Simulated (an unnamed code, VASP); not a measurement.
# Cross-check of SiS2 between VASP and the unnamed code

One calculation is typed for both programs; each brings its own data sets. How far apart do they land? Of the first pair: The structure shown is the start of the unnamed-code relaxation below; VASP solves that cell, so the two are compared at the walk's first step.

Calculated with the unnamed code; plane waves, with VASP 6.6.1 beside it; revPBE.

### Step 1. The structure

The cell holds 3 atoms: 2 S and 1 Si. Its edges and angles: a = 3.410 Å, b = 3.410 Å, c = 29.222 Å, α = 90.0°, β = 90.0°, γ = 120.0°. Vacuum lies along c. The height across the vacuum is the one that the program set for its solve, not the one typed.

### Step 2. The unnamed code: relaxation, revPBE

The unnamed code runs on its default PAW (the set named soft_2) files.

The two programs are compared at the cell with which this relaxation starts, whose forces are those of its first step.

input.yaml reads:

```yaml
crystal:
  lattice:
    - [3.410427563, 0.0, 0.0]
    - [-1.7052137815, 2.9535169074, 0.0]
    - [0.0, 0.0, 18.92206428]
  atoms:
    - { symbol: S, position: [0.6666666667, 0.3333333333, 0.57163787] }
    - { symbol: S, position: [0.3333333333, 0.6666666667, 0.42836213] }
    - { symbol: Si, position: [0.0, 0.0, 0.5] }
  periodic: [true, true, false]
kpoints:
  mp_grid: { grid: [8, 8, 1] }
scf:
  occupations: { method: fermi_dirac, width: 0.05 }
hamiltonian:
  xc: revpbe
output:
  forces: true
  stress: true
relax:
  f_tol: 0.02
  max_steps: 50
  cell: {}
```

Started as:

```sh
dft run input.yaml --threads 1 --pin off --max-ram 4096MiB --backend cpu --events-out ev --progress --plain --runs-dir out
```

Numbers of over 12 decimals in the logs are rounded to 6 here.

The log of the run:

```text
Warning: crystal.periodic: the lattice vector that does not repeat stood 0.000° off the slab's normal, 18.922 Å along it as the deck builds it. The run solves the slab on a vector along the normal, 29.222 Å long, with every atom where it was (on the deck's vector they left 16.21 Å outside them, and the widest stretch free of ions among them is 1.36 Å). A fractional position that the run reports is one of the run's ce [...]
crystal.periodic: the lattice vector that does not repeat stood 0.000° off the slab's normal, 18.922 Å along it as the deck builds it. The run solves the slab on a vector along the normal, 29.222 Å long, with every atom where it was (on the deck's vector they left 16.21 Å outside them, and the widest stretch free of ions among them is 1.36 Å). A fractional position that the run reports is one of the run's cell, which [...]
Engine: dft, aarch64-unknown-linux-gnu
Pseudopotentials: kind: paw
Pseudopotential: S, paw, valence charge 6, recommended cutoff 420 eV (normal), S.paw
Pseudopotential: Si, paw, valence charge 4, recommended cutoff 420 eV (normal), Si.paw
Functional definition: revPBE
  parameter kappa = 1.245
  parameter beta = 0.066725
  exchange = pbe_x(kappa = kappa, mu = beta*pi^2/3)
  correlation = pbe_c(beta = beta)
Crystal: 3 atoms, lattice volume = 294.348 Å³
Basis set: ecut = 420 eV, 5749 PW (Γ), exchange–correlation on 48×48×400 points (8 copies of the dense FFT grid, shifted against one another)
Bands: 12, of which v1, the nominal top of the filled ones, is band 8 counted from 1 (7 counted from 0)
Symmetry: 12 space group operations
Space group: P-3m1 (ITA 164), of the structure as read, at distance tolerance 6.7e-5 Å
k-points: 10 of 64
Non-local potential: S, projectors of the file, l = 0: 2, l = 1: 2, l = 2: 2
Non-local potential: Si, projectors of the file, l = 0: 2, l = 1: 2, l = 2: 2
PAW form: soft (Blöchl's): semilocal exchange-correlation on the pseudo side does not see the compensation charge
PAW frozen core: S, regenerated for the run's functional, and the local potential with it (the file was generated under x = pbe(κ = 0.804, μ = 0.219515), c = pbe(β = 0.066725))
PAW frozen core: Si, regenerated for the run's functional, and the local potential with it (the file was generated under x = pbe(κ = 0.804, μ = 0.219515), c = pbe(β = 0.066725))
PAW one-centre angular grid: S, 110 points (default); XC on 64 Gauss nodes
PAW one-centre angular grid: Si, 110 points (default); XC on 64 Gauss nodes
Initial density: superposition of atomic densities (neutral atoms: chi_scale 0, normalization atom), corrected by the library's trained network
Initial wavefunctions: pseudopotential atomic-orbital guess
Functional: x = revpbe(κ = 1.245, μ = 0.219515), c = pbe(β = 0.066725)
[...]
Crystal: 3 atoms, lattice volume = 276.024 Å³
Basis set: ecut = 420 eV, 5497 PW (Γ), exchange–correlation on 48×48×400 points (8 copies of the dense FFT grid, shifted against one another)
iter 1 solved again at ethr=3.79e-5 eV; its pass at ethr=3.10e-3 eV (dr2=6.06e-3 eV) is discarded
SCF iter   1: F=—  HF=-2448.793771 eV  |F-HF|=—  |Δ(HF+E_count)|=         —  Δρ=1.02e-3  dr2=6.47e-3  ethr=3.79e-5  ⟨swp⟩=3.9  Hψ=1403  notcnv=0
preconditioner: auto → none  [insulator: Δε(μ)=1.439 eV  Ē_g=10.818 eV  σ=0.050 eV  W_gap=1.00  n_scr=14 (ndim 8)  ℏωp=8.9 eV  f_vac=0.764  D(μ)=0.00/eV (n_scr^D=0)  ε∞_Penn≈1.7]
SCF iter   2: F=—  HF=-2448.792542 eV  |F-HF|=—  |Δ(HF+E_count)|=   1.23e-3  Δρ=5.99e-4  dr2=2.71e-3  ethr=3.79e-5  ⟨swp⟩=2.4  Hψ=221  notcnv=0
SCF iter   3: F=—  HF=-2448.791976 eV  |F-HF|=—  |Δ(HF+E_count)|=   5.66e-4  Δρ=2.74e-4  dr2=2.68e-4  ethr=1.69e-5  ⟨swp⟩=3.1  Hψ=221  notcnv=0
SCF iter   4: F=—  HF=-2448.791840 eV  |F-HF|=—  |Δ(HF+E_count)|=   1.36e-4  Δρ=9.17e-5  dr2=1.62e-5  ethr=1.68e-6  ⟨swp⟩=3.1  Hψ=247  notcnv=0
SCF iter   5: F=—  HF=-2448.791844 eV  |F-HF|=—  |Δ(HF+E_count)|=   4.22e-6  Δρ=2.33e-5  dr2=9.81e-7  ethr=1.01e-7  ⟨swp⟩=2.7  Hψ=228  notcnv=0
SCF iter   6: F=-2448.791845 eV  HF=-2448.791845 eV  |F-HF|=2.30e-8  |Δ(HF+E_count)|=   8.22e-7  Δρ=3.29e-6  dr2=1.54e-8  ethr=1.87e-9  ⟨swp⟩=7.2  Hψ=627  notcnv=0
SCF 3 converged in 6 iterations: F = -2448.791845 eV  dr2 = 1.54e-8
relax step   3: F+E_penalty+E_count = -2448.79184520 eV  Δ(F+E_penalty+E_count) = -1.112e-2 eV  max|allowed force component| = 6.901e-2 eV/Å  Δτ_max = 0.0089 Å  P = +0.655 N/m  Ω = 276.024 Å³  energy of the carried Pulay correction = +2.429e-4 eV  fix = [c, alpha, beta]  reactions: c +0.000 N/m  (6 SCF iters, dr2 threshold 3.00e-7 eV, accepted)
[...]
relax step   4: F+E_penalty+E_count = -2448.79441074 eV  Δ(F+E_penalty+E_count) = -2.566e-3 eV  max|allowed force component| = 2.155e-2 eV/Å  Δτ_max = 0.0100 Å  P = -0.017 N/m  Ω = 279.202 Å³  energy of the carried Pulay correction = +1.997e-4 eV  fix = [c, alpha, beta]  reactions: c -0.000 N/m  (5 SCF iters, dr2 threshold 3.00e-7 eV, accepted)
[...]
relax step   5: F+E_penalty+E_count = -2448.79445147 eV  Δ(F+E_penalty+E_count) = -4.074e-5 eV  max|allowed force component| = 2.488e-4 eV/Å  Δτ_max = 0.0017 Å  P = -0.001 N/m  Ω = 279.024 Å³  energy of the carried Pulay correction = +2.021e-4 eV  fix = [c, alpha, beta]  reactions: c -0.000 N/m  (4 SCF iters, dr2 threshold 2.90e-8 eV, accepted)
[...]
relax step   6: F+E_penalty+E_count = -2448.79428094 eV  Δ(F+E_penalty+E_count) = +1.705e-4 eV  max|allowed force component| = 1.862e-4 eV/Å  Δτ_max = 0.0000 Å  P = -0.002 N/m  Ω = 279.024 Å³  fix = [c, alpha, beta]  reactions: c -0.000 N/m  stress off target by 2.37e-3 N/m on what of the cell is left free  SCF on the basis re-selected at this cell (its energy is not comparable with the rows above)  (6 SCF iters)
basis re-selected at this cell: Δ(F+E_penalty+E_count) = +1.705e-4 eV, ΔP = -0.002 N/m vs the last step (what re-selecting the basis moved, of the pressure what is left beyond the Pulay correction that the steps carried, after the strain that the cell walked since its last selection, with what the two solves' SCF thresholds leave and, on support functions, any second-order correction that the steps lacked; it is no m [...]
SCF converged after 6 iterations
Free energy (F): -2448.794281 eV
Harris-Foulkes:  -2448.794281 eV  (|F-HF|=4.55e-12)
Internal energy: -2448.794281 eV  (E = F + TS)
E sigma→0 (E₀):  -2448.794281 eV
Entropy (-TS):   -0.000000 eV (-0.000 meV/atom)
Fermi energy:    -5.692550 eV
--- Per-component energies (eV) ---
  E_band       = -189.432653
  E_kinetic    = 257.534260
  E_local      = -14373.425177  (includes V_loc(G=0)·N_el)
  E_nonlocal   = 79.164001
  E_hartree    = 7040.915678
  E_xc         = -250.814749
  E_vxc        = -222.995503  (∫ρ·V_xc dr)
  E_paw        = -1719.844608  (= ΣΔE_a)
  E_vpaw       = -11.541586  (= ΣTr[D̂ρ^β])
  E_aug_tail   = 0.000008  (compensation charges beyond the density's cutoff)
  E_ewald      = 6517.750301
  E_core_change = -0.073994  (= ΣΔE_core)
  E_smearing   = -0.000000  (= −TS)
  E_closure    = 0.000000  (closes the sum)
  Σ components = -2448.794281   (vs F -2448.794281, Δ=0.00e0)
--- Forces (eV/Å), atoms counted from 1 ---
  atom   1  S      0.00000000     0.00000000    -0.00018617
  atom   2  S      0.00000000     0.00000000     0.00018617
  atom   3  Si    -0.00000000     0.00000000     0.00000000
  max |Σ_I F_I| component: 4.93e-32 eV/Å
--- 2D stress c σ (N/m, compression-positive) ---
       -0.002367      -0.000000      -0.000000
        0.000000      -0.002367      -0.000000
       -0.000000      -0.000000      -0.000000
  P = ½ c Tr σ = -0.0024 N/m
--- Relaxed structure (5 steps of the walk, 5 accepted, 1 SCFs on fresh bases) ---
  F+E_penalty+E_count = -2448.79428094 eV   max|allowed force component| = 1.862e-4 eV/Å   (the final SCF, on the basis selected at the relaxed cell)
  cell:  # Å, volume = 279.0237 Å³
    - [3.320467, 0, 0]
    - [-1.660234, 2.875609, 0]
    - [0, 0, 29.222146]
  atoms:
    - { symbol: S, position: [0.666667, 0.333333, 0.369106] }
    - { symbol: S, position: [0.333333, 0.666667, 0.278418] }
    - { symbol: Si, position: [0, 0, 0.323762] }
```

Wall time 12 s (1 thread of Arm Neoverse V2, shared host); peak memory 0.42 GiB.

In the SCF lines HF is the Harris–Foulkes energy and dr2 the Hartree energy of the density residual, in eV; the loop may stop once dr2 is under the threshold and the program's other checks hold. Hψ counts applications of the Hamiltonian.

### Step 3. VASP: single point, revPBE, start cell, pair 1

The same cell, functional, mesh and smearing now go to VASP, with its own data sets.

Lines of VASP's logs that name or quote its potential files are left out.

INCAR reads:

```
SYSTEM = SiS2
PREC = Accurate
ENCUT = 400
EDIFF = 1E-06
NELM = 120
ISMEAR = -1
SIGMA = 0.05
LREAL = .FALSE.
ALGO = Normal
GGA = RE
NBANDS = 14
LORBIT = 11
LWAVE = .FALSE.
LCHARG = .FALSE.
ISIF = 2
LDIPOL = .TRUE.
IDIPOL = 3
DIPOL = 0.5 0.5 0.324
LVHAR = .TRUE.
LASPH = .TRUE.
GGA_COMPAT = .FALSE.
EFERMI = MIDGAP
NELMDL = -8
```

POSCAR reads:

```
SiS2
1.0
    3.4104280000      0.0000000000      0.0000000000
   -1.7052140000      2.9535170000      0.0000000000
    0.0000000000      0.0000000000     29.2221460000
S Si
2 1
Direct
    0.6666666667      0.3333333333      0.3701496974
    0.3333333333      0.6666666667      0.2773750942
    0.0000000000      0.0000000000      0.3237623958
```

KPOINTS reads:

```
Automatic mesh
0
Gamma
8 8 1
0 0 0
```

Potentials, in the order of the species: S and Si (PBE family, release 64).

Started as:

```sh
mpirun -np 1 vasp_std
```

The log of the run:

```text
[banner, memory and clock lines left out]
running    1 mpi-ranks, on    1 nodes
 distrk:  each k-point on    1 cores,    1 groups
 distr:  one band on    1 cores,    1 groups

 POSCAR found type information on POSCAR S Si
 POSCAR found :  2 types and       3 ions
|                                                                             |
|               ----> ADVICE to this user running VASP <----                  |
|                                                                             |
|     You enforced a specific xc type in the INCAR file but a different       |
|     [... a line on the potential file left out ...]
|     I HOPE YOU KNOW WHAT YOU ARE DOING!                                     |
|                                                                             |

 LDA part: xc-table for (Slater+PW92), standard interpolation
 POSCAR, INCAR and KPOINTS ok, starting setup
 FFT: planning ... GRIDC
 FFT: planning ... GRID_SOFT
 FFT: planning ... GRID
 WAVECAR not read
 entering main loop
       N       E                     dE             d eps       ncg     rms          rms(c)
DAV:   1     0.112151859725E+03    0.11215E+03   -0.41560E+03   280   0.632E+02
DAV:   2    -0.391747672947E+00   -0.11254E+03   -0.10384E+03   508   0.132E+02
DAV:   3    -0.143391609409E+02   -0.13947E+02   -0.13756E+02   402   0.603E+01
DAV:   4    -0.147108031331E+02   -0.37164E+00   -0.36972E+00   352   0.121E+01
DAV:   5    -0.147214564554E+02   -0.10653E-01   -0.10650E-01   400   0.215E+00
DAV:   6    -0.147218777244E+02   -0.42127E-03   -0.42127E-03   394   0.418E-01
DAV:   7    -0.147218895062E+02   -0.11782E-04   -0.11782E-04   428   0.623E-02
DAV:   8    -0.147218899931E+02   -0.48690E-06   -0.48676E-06   346   0.107E-02    0.106E+01
DAV:   9    -0.144929406554E+02    0.22895E+00   -0.33220E-01   352   0.323E+00    0.666E+00
DAV:  10    -0.144777724434E+02    0.15168E-01   -0.26332E-01   382   0.293E+00    0.878E-01
DAV:  11    -0.144698539402E+02    0.79185E-02   -0.33937E-02   346   0.119E+00    0.774E-01
DAV:  12    -0.144698176690E+02    0.36271E-04   -0.26808E-03   404   0.338E-01    0.210E-01
DAV:  13    -0.144696611937E+02    0.15648E-03   -0.23609E-04   310   0.118E-01    0.236E-01
DAV:  14    -0.144694729460E+02    0.18825E-03   -0.28060E-04   376   0.111E-01    0.359E-02
DAV:  15    -0.144694820679E+02   -0.91219E-05   -0.78675E-06   328   0.189E-02    0.185E-02
DAV:  16    -0.144694902451E+02   -0.81772E-05   -0.27288E-05   340   0.279E-02    0.141E-02
DAV:  17    -0.144694923867E+02   -0.21416E-05   -0.21655E-06   400   0.902E-03    0.108E-02
DAV:  18    -0.144694918188E+02    0.56786E-06   -0.48708E-07   250   0.467E-03
   1 F= -.14469492E+02 E0= -.14469492E+02  d E =-.180631E-06
```

[end of part 1 of 2]

[Lines on the potential files, build, host, timing and source positions are cut from VASP's logs without a mark.]

[Logs are printed without paths, hosts, clocks, repeated set-up lines and the standing remarks that a program may print on its own settings, such as how far it seeks lower states.]

[Hosts, paths, dates, database ids (printed as entryN), source tags and the programs' standing remarks are cut or masked in the printed files.]

[VASP runs that did not converge can be left out without a line of their own.]
